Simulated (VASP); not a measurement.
# InAg: equation of state with PBEsol

The system is InAg.

```
In Ag
1.0
     3.42026    0.00000    0.00000
     0.00000    3.42026    0.00000
     0.00000    0.00000    3.42026
In Ag
1 1
Direct
  0.50000 0.50000 0.50000
  0.00000 0.00000 0.00000
```

The cell comes from a database or a generator and needn't be the stable form of this composition.

```yaml
Program: VASP 6.6.1
Task: equation of state
Functional: PBEsol
Potentials_or_basis: VASP PAW PBE potentials, release 64 (In_d, Ag)
Cutoff: 520 eV
k_mesh: 8 × 8 × 8
Occupations: fermi-dirac, width 0.05 eV
Spin: no spin polarisation
```

```yaml
Equilibrium_volume: 20.02 Å³/atom
Bulk_modulus: 74 GPa
Pressure_derivative_of_the_bulk_modulus: "6.0 (rough: it moves with the points fitted)"
```

Energy against volume, from the lowest point:
```csv
volume (Å³/atom),energy (meV/atom)
19.205,8.41
19.605,2.07
20.005,0.00
20.406,1.65
20.806,6.53
```

All runs of the series together: 88 s on 1 thread of Intel(R) Xeon(R) Platinum 8488C (Sapphire Rapids), on a shared host.

Caveat: the PAW data sets were made with another functional, which shifts forces and pressure a little.
